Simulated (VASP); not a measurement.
# TiO2 (C2/c) in VASP: further runs

Runs on TiO2. Level: LDA+U. Tasks: single point.

All numbers are computed with VASP 6.6.1; they aren't measurements. Logs are shortened: lines on timing, memory, paths and dates and some standing lists are left out, and cuts for length are marked.

### 1 Starting point

It takes space group C2/c (No. 15, monoclinic). The conventional cell has a = 5.412 Å, b = 5.413 Å, c = 5.472 Å, α = 90.00°, β = 118.77°, γ = 90.00°. Ti (site symmetry 2) has 6 O at 1.93 to 2.00 Å as nearest neighbours. O (site symmetry 1) has 3 Ti at 1.93 to 2.00 Å as nearest neighbours.

The cell is a database's computed one.

### 2 Single point, LDA+U

Contents of INCAR:

```
  ALGO = Normal
  EDIFF = 1E-7
  ENCUT = 520
  GGA = CA
  ISIF = 2
  ISMEAR = 0
  LASPH = T
  LCHARG = T
  LDAU = T
  LDAUJ = 0 0
  LDAUL = 2 -1
  LDAUPRINT = 1
  LDAUTYPE = 2
  LDAUU = 5 0
  LELF = T
  LMAXMIX = 4
  LREAL = F
  LUSENCCL = F
  LVHAR = T
  LWAVE = F
  NBANDS = 33
  NELM = 150
  PREC = Accurate
  SIGMA = 0.01
```

Contents of KPOINTS:

```
k-points
0
Gamma
  4 4 4
```

Contents of POSCAR:

```
TiO2
1.0
    2.7060340000     -2.7066550000      0.0000000000
    2.7060340000      2.7066550000      0.0000000000
   -2.6335310000      0.0000000000      4.7966370000
Ti O
2 4
Direct
    0.1341100000      0.8658900000      0.2500000000
    0.8658900000      0.1341100000      0.7500000000
    0.3312210000      0.0887550000      0.6671490000
    0.6687790000      0.9112450000      0.3328510000
    0.9112450000      0.6687790000      0.8328510000
    0.0887550000      0.3312210000      0.1671490000
```

Potentials or basis: VASP PAW LDA potentials, release 64 (Ti_sv, O).

The run is started by

```sh
> cat potpaw_LDA.64/Ti_sv/POTCAR potpaw_LDA.64/O/POTCAR > POTCAR
> mpirun -np 1 vasp_std > vasp.out
```

OUTCAR:

```text
EDIFF = 1E-7
   ENCUT = 520
   GGA = CA
   ISIF = 2
   ISMEAR = 0
   LASPH = T
   LREAL = F
   NELM = 150
   PREC = Accurate

 ion  position               nearest neighbor table
   1  0.134  0.866  0.250-   4 1.93   6 1.93   6 1.98   4 1.98   3 2.00   5 2.00
   2  0.866  0.134  0.750-   5 1.93   3 1.93   5 1.98   3 1.98   6 2.00   4 2.00
   3  0.331  0.089  0.667-   2 1.93   2 1.98   1 2.00
   4  0.669  0.911  0.333-   1 1.93   1 1.98   2 2.00
   5  0.911  0.669  0.833-   2 1.93   2 1.98   1 2.00
   6  0.089  0.331  0.167-   1 1.93   1 1.98   2 2.00

  LATTYP: Found a base centered monoclinic cell.
 ALAT       =     5.4120680000
 B/A-ratio  =     1.0002294871
 C/A-ratio  =     1.0110809974
 COS(beta)  =    -0.4812705001

  Lattice vectors:

 A1 = (   2.7060340000,  -2.7066550000,   0.0000000000)
 A2 = (   2.7060340000,   2.7066550000,   0.0000000000)
 A3 = (  -2.6335310000,   0.0000000000,   4.7966370000)

Analysis of symmetry for initial positions (statically):
=====================================================================
 Subroutine PRICEL returns:
 Original cell was already a primitive cell.

 Routine SETGRP: Setting up the symmetry group for a
 base centered monoclinic supercell.

 Subroutine GETGRP returns: Found  4 space group operations
 (whereof  2 operations were pure point group operations)
 out of a pool of  4 trial point group operations.

The static configuration has the point symmetry S_2 .
 The point group associated with its full space group is C_2h.

Analysis of symmetry for dynamics (positions and initial velocities):
=====================================================================
 Subroutine PRICEL returns:
 Original cell was already a primitive cell.

 Routine SETGRP: Setting up the symmetry group for a
 base centered monoclinic supercell.
[... 197 lines left out ...]
  0.0000  0.0000  0.0003  0.0982  0.0019
  0.0000  0.0000 -0.0003  0.0019  0.1037

spin component  2

  0.2463  0.0054 -0.0000  0.0000  0.0000
  0.0054  0.0987 -0.0000  0.0000  0.0000
 -0.0000 -0.0000  0.2467  0.0003 -0.0003
  0.0000  0.0000  0.0003  0.0982  0.0019
  0.0000  0.0000 -0.0003  0.0019  0.1037

 occupancies and eigenvectors

  o =  0.0976  v =  0.0000  0.0000  0.0026 -0.9556  0.2945  0.0000  0.0000  0.0000  0.0000  0.0000      0.0000  0.0000  0.0000  0.0000  0.0000  0.0000  0.0000  0.0000  0.0000  0.0000
  o =  0.0976  v =  0.0000  0.0000  0.0000  0.0000  0.0000  0.0000  0.0000  0.0026 -0.9556  0.2945      0.0000  0.0000  0.0000  0.0000  0.0000  0.0000  0.0000  0.0000  0.0000  0.0000
  o =  0.0985  v = -0.0000 -0.0000 -0.0000 -0.0000 -0.0000 -0.0363  0.9993 -0.0000  0.0000  0.0000      0.0000  0.0000  0.0000  0.0000  0.0000  0.0000 -0.0000  0.0000  0.0000  0.0000
  o =  0.0985  v = -0.0363  0.9993 -0.0000  0.0000  0.0000  0.0000  0.0000  0.0000  0.0000  0.0000      0.0000 -0.0000  0.0000 -0.0000 -0.0000 -0.0000 -0.0000 -0.0000 -0.0000 -0.0000
  o =  0.1043  v =  0.0000  0.0000  0.0000  0.0000  0.0000  0.0000 -0.0000  0.0016  0.2946  0.9556      0.0000  0.0000  0.0000  0.0000  0.0000  0.0000  0.0000  0.0000  0.0000 -0.0000
  o =  0.1043  v =  0.0000 -0.0000  0.0016  0.2946  0.9556  0.0000  0.0000  0.0000  0.0000  0.0000      0.0000  0.0000  0.0000  0.0000 -0.0000  0.0000  0.0000  0.0000  0.0000  0.0000
  o =  0.2465  v = -0.9993 -0.0363  0.0000 -0.0000 -0.0000 -0.0000 -0.0000 -0.0000 -0.0000 -0.0000      0.0000  0.0000  0.0000  0.0000  0.0000  0.0000  0.0000  0.0000  0.0000  0.0000
  o =  0.2465  v =  0.0000  0.0000  0.0000  0.0000  0.0000 -0.9993 -0.0363  0.0000 -0.0000 -0.0000      0.0000  0.0000  0.0000  0.0000  0.0000  0.0000  0.0000  0.0000  0.0000  0.0000
  o =  0.2467  v = -0.0000  0.0000  1.0000  0.0020 -0.0023 -0.0000 -0.0000 -0.0000 -0.0000 -0.0000      0.0000  0.0000 -0.0000 -0.0000  0.0000  0.0000  0.0000  0.0000  0.0000  0.0000
  o =  0.2467  v = -0.0000 -0.0000 -0.0000 -0.0000 -0.0000 -0.0000  0.0000  1.0000  0.0020 -0.0023      0.0000  0.0000  0.0000  0.0000  0.0000  0.0000  0.0000 -0.0000 -0.0000  0.0000

 number of electron      47.9999994 magnetization

 Free energy of the ion-electron system (eV)
  ---------------------------------------------------
  ext. energy  EPLUGINS =         0.00000000
  ---------------------------------------------------
  free energy    TOTEN  =       -51.92706817 eV

  energy without entropy =      -51.92706817  energy(sigma->0) =      -51.92706817

 E-fermi :   3.1882     XC(G=0): -11.2069

 val. band max:        3.1115953897   @ k =   0.5000   0.5000   0.0000
 cond. band min:       5.7437049891   @ k =   0.0000   0.0000   0.0000
 fundamental gap:      2.6321095994
 Fermi energy:         3.1882052666

 k-point     1 :       0.0000    0.0000    0.0000
  band No.  band energies     occupation
      1     -53.9186      2.00000
      2     -53.8651      2.00000
      3     -30.6841      2.00000
      4     -30.4731      2.00000
      5     -30.4725      2.00000
      6     -30.4132      2.00000
[... 853 lines left out ...]
     32       9.4398      0.00000
     33      10.2615      0.00000

------------------------ aborting loop because EDIFF is reached ----------------------------------------

  FORCE on cell =-STRESS in cart. coord.  units (eV):
  Direction    XX          YY          ZZ          XY          YZ          ZX
  --------------------------------------------------------------------------------------
  -------------------------------------------------------------------------------------
  Total       -1.2045115     -1.2478387     -1.8963308      0.0000000      0.0000000      0.1017858
  in kB      -27.4655641    -28.4535223    -43.2405972      0.0000000      0.0000000      2.3209450
  external PRESSURE =     -33.0532279 kB  Pullay stress =       0.0000000 kB

 VOLUME and BASIS-vectors are now :
 -----------------------------------------------------------------------------
  energy-cutoff  :      520.00
  volume of cell :       70.26
      direct lattice vectors                 reciprocal lattice vectors
     2.706034000 -2.706655000  0.000000000     0.184772253 -0.184729860  0.101446796
     2.706034000  2.706655000  0.000000000     0.184772253  0.184729860  0.101446796
    -2.633531000  0.000000000  4.796637000    -0.000000000  0.000000000  0.208479399

 POSITION                                       TOTAL-FORCE (eV/Angst)
 -----------------------------------------------------------------------------------
      2.04765      1.98068      1.19916         0.000000      0.299924      0.000000
      0.73089     -1.98068      3.59748         0.000000     -0.299924     -0.000000
     -0.62049     -0.65627      3.20007        -0.095052      0.055999     -0.178353
      3.39903      0.65627      1.59657         0.095052     -0.055999      0.178353
      2.08226     -0.65627      3.99488         0.095052      0.055999      0.178353
      0.69628      0.65627      0.80175        -0.095052     -0.055999     -0.178353
 -----------------------------------------------------------------------------------
    total drift:                               -0.000000      0.000000     -0.000000

  FREE ENERGIE OF THE ION-ELECTRON SYSTEM (eV)
  ---------------------------------------------------
  free  energy   TOTEN  =       -51.9270681735 eV

  energy  without entropy=      -51.9270681735  energy(sigma->0) =      -51.92706817
```

OSZICAR:

```text
N       E                     dE             d eps       ncg     rms          rms(c)
DAV:   1     0.665240300708E+03    0.66524E+03   -0.24368E+04  1584   0.167E+03
DAV:   2     0.244234534847E+02   -0.64082E+03   -0.60045E+03  1827   0.514E+02
DAV:   3    -0.651823385264E+02   -0.89606E+02   -0.88555E+02  2151   0.185E+02
DAV:   4    -0.710047466444E+02   -0.58224E+01   -0.58113E+01  2429   0.442E+01
DAV:   5    -0.712706944366E+02   -0.26595E+00   -0.26592E+00  2039   0.676E+00    0.309E+01
DAV:   6    -0.516266660760E+02    0.19644E+02   -0.84031E+01  2277   0.889E+01    0.921E+00
DAV:   7    -0.521018542685E+02   -0.47519E+00   -0.12783E+01  2185   0.234E+01    0.745E+00
DAV:   8    -0.519081164803E+02    0.19374E+00   -0.91886E-01  2206   0.856E+00    0.320E+00
DAV:   9    -0.519238796037E+02   -0.15763E-01   -0.27113E-01  2031   0.321E+00    0.995E-01
DAV:  10    -0.519304468462E+02   -0.65672E-02   -0.64841E-02  2019   0.163E+00    0.544E-01
DAV:  11    -0.519292185872E+02    0.12283E-02   -0.25413E-02  2128   0.194E+00    0.381E-01
DAV:  12    -0.519271569766E+02    0.20616E-02   -0.79899E-03  2135   0.106E+00    0.724E-02
DAV:  13    -0.519271030968E+02    0.53880E-04   -0.32230E-04  2085   0.139E-01    0.493E-02
DAV:  14    -0.519270692051E+02    0.33892E-04   -0.72082E-05  2282   0.801E-02    0.128E-02
DAV:  15    -0.519270681695E+02    0.10355E-05   -0.10775E-05  2452   0.237E-02    0.413E-03
DAV:  16    -0.519270683617E+02   -0.19221E-06   -0.11496E-06  2141   0.843E-03    0.371E-03
DAV:  17    -0.519270681681E+02    0.19361E-06   -0.70546E-07  1866   0.654E-03    0.873E-04
DAV:  18    -0.519270681735E+02   -0.53692E-08   -0.82856E-08  1002   0.204E-03
   1 F= -.51927068E+02 E0= -.51927068E+02  d E =-.285880E-29
```

Wall time 83 s (1 × NVIDIA H100 80GB with 1 thread of AMD EPYC 7R13 (Zen 3), shared host); peak memory 1.3 GiB.

Results:

```yaml
Free_energy: -51.9271 eV
Pressure: -3.3 GPa
Largest_force: 0.300 eV/Å
Band_gap_on_the_k_mesh: 2.63 eV, indirect (least direct gap 3.00 eV)
```

Forces in eV/Å, atoms in the order of the input:
```
Ti   0.000  0.300  0.000
Ti   0.000 -0.300  0.000
O   -0.095  0.056 -0.178
O    0.095 -0.056  0.178
O    0.095  0.056  0.178
O   -0.095 -0.056 -0.178
```

Stress tensor (GPa, compression positive):
```
-2.75  0.00  0.23
 0.00 -2.85  0.00
 0.23  0.00 -4.32
```

Eigenvalues of the final occupation matrices:
```
    site  spin  trace               eigenvalues
site 1 d     1   0.79  0.10 0.10 0.10 0.25 0.25
site 1 d     2   0.79  0.10 0.10 0.10 0.25 0.25
site 2 d     1   0.79  0.10 0.10 0.10 0.25 0.25
site 2 d     2   0.79  0.10 0.10 0.10 0.25 0.25
```

Caveat: the k mesh is coarse (spacing up to 0.44 Å⁻¹), so the values aren't converged. A k mesh can miss the band edges.

### 3 Single point, LDA+U

Contents of INCAR:

```
SYSTEM = TiO2
PREC = Accurate ; ENCUT = 520
EDIFF = 1E-7 ; ISMEAR = 0
SIGMA = 0.01 ; LREAL = .False.
LASPH = .True. ; NELM = 150
ALGO = Normal ; ISIF = 2
LWAVE = .False. ; LCHARG = .True.
LMAXMIX = 4 ; LDAU = .True.
LDAUTYPE = 2 ; LDAUL = 2 -1
LDAUU = 6 0 ; LDAUJ = 0 0
LDAUPRINT = 1 ; LELF = .True.
LVHAR = .True. ; NBANDS = 33
LUSENCCL = .False.
```

Contents of KPOINTS:

```
Automatic mesh
0
Gamma
  4 4 4
  0 0 0
```

POSCAR is that of step 2.

Potentials or basis: VASP PAW LDA potentials, release 64 (Ti_sv, O).

The run is started by

```sh
> cat potpaw_LDA.64/Ti_sv/POTCAR potpaw_LDA.64/O/POTCAR > POTCAR
> mpirun -np 1 vasp_std > vasp.out
```

Run time: 94 s. Hardware: 1 × NVIDIA H100 80GB with 1 thread of AMD EPYC 7R13 (Zen 3), shared host; peak memory 1.3 GiB.

The run converged. Its results:

```
Free energy            : -50.6566 eV
Pressure               : -1.5 GPa
Largest force          : 0.347 eV/Å
Band gap on the k mesh : 2.79 eV, indirect (least direct gap 3.16 eV)
```

Forces in eV/Å, atoms in the order of the input:
```
Ti   0.000  0.347  0.000
Ti   0.000 -0.347  0.000
O   -0.116  0.077 -0.150
O    0.116 -0.077  0.150
O    0.116  0.077  0.150
O   -0.116 -0.077 -0.150
```

Stress tensor (GPa, compression positive):
```
-0.84  0.00  0.37
 0.00 -0.95  0.00
 0.37  0.00 -2.74
```

Levels at points of the mesh, in eV from the valence-band top:
```
           k point  band 21  band 22  band 23  band 24  band 25  band 26  band 27  band 28
(0.00, 0.00, 0.00)    -0.76    -0.76    -0.46    -0.46     2.79     3.59     4.41     4.42
(0.50, 0.00, 0.00)    -1.78    -0.99    -0.95    -0.70     3.94     3.99     4.01     4.37
(0.50, 0.50, 0.00)    -2.19    -1.92    -0.02     0.00     3.98     3.98     4.23     4.53
(0.00, 0.00, 0.50)    -1.34    -1.34    -0.18    -0.18     3.17     3.17     4.44     4.44
(0.50, 0.00, 0.50)    -1.80    -0.99    -0.93    -0.70     3.81     4.10     4.11     4.21
(0.50, 0.50, 0.50)    -2.05    -2.05    -0.02    -0.02     3.98     3.98     4.39     4.39
```

Eigenvalues of the final occupation matrices:
```csv
site,spin,trace,eigenvalues
site 1 d,1,0.78,0.09 0.09 0.10 0.24 0.24
site 1 d,2,0.78,0.09 0.09 0.10 0.24 0.24
site 2 d,1,0.78,0.09 0.09 0.10 0.24 0.24
site 2 d,2,0.78,0.09 0.09 0.10 0.24 0.24
```

Caveat: the k mesh is coarse (spacing up to 0.44 Å⁻¹), so the values aren't converged. A k mesh can miss the band edges.
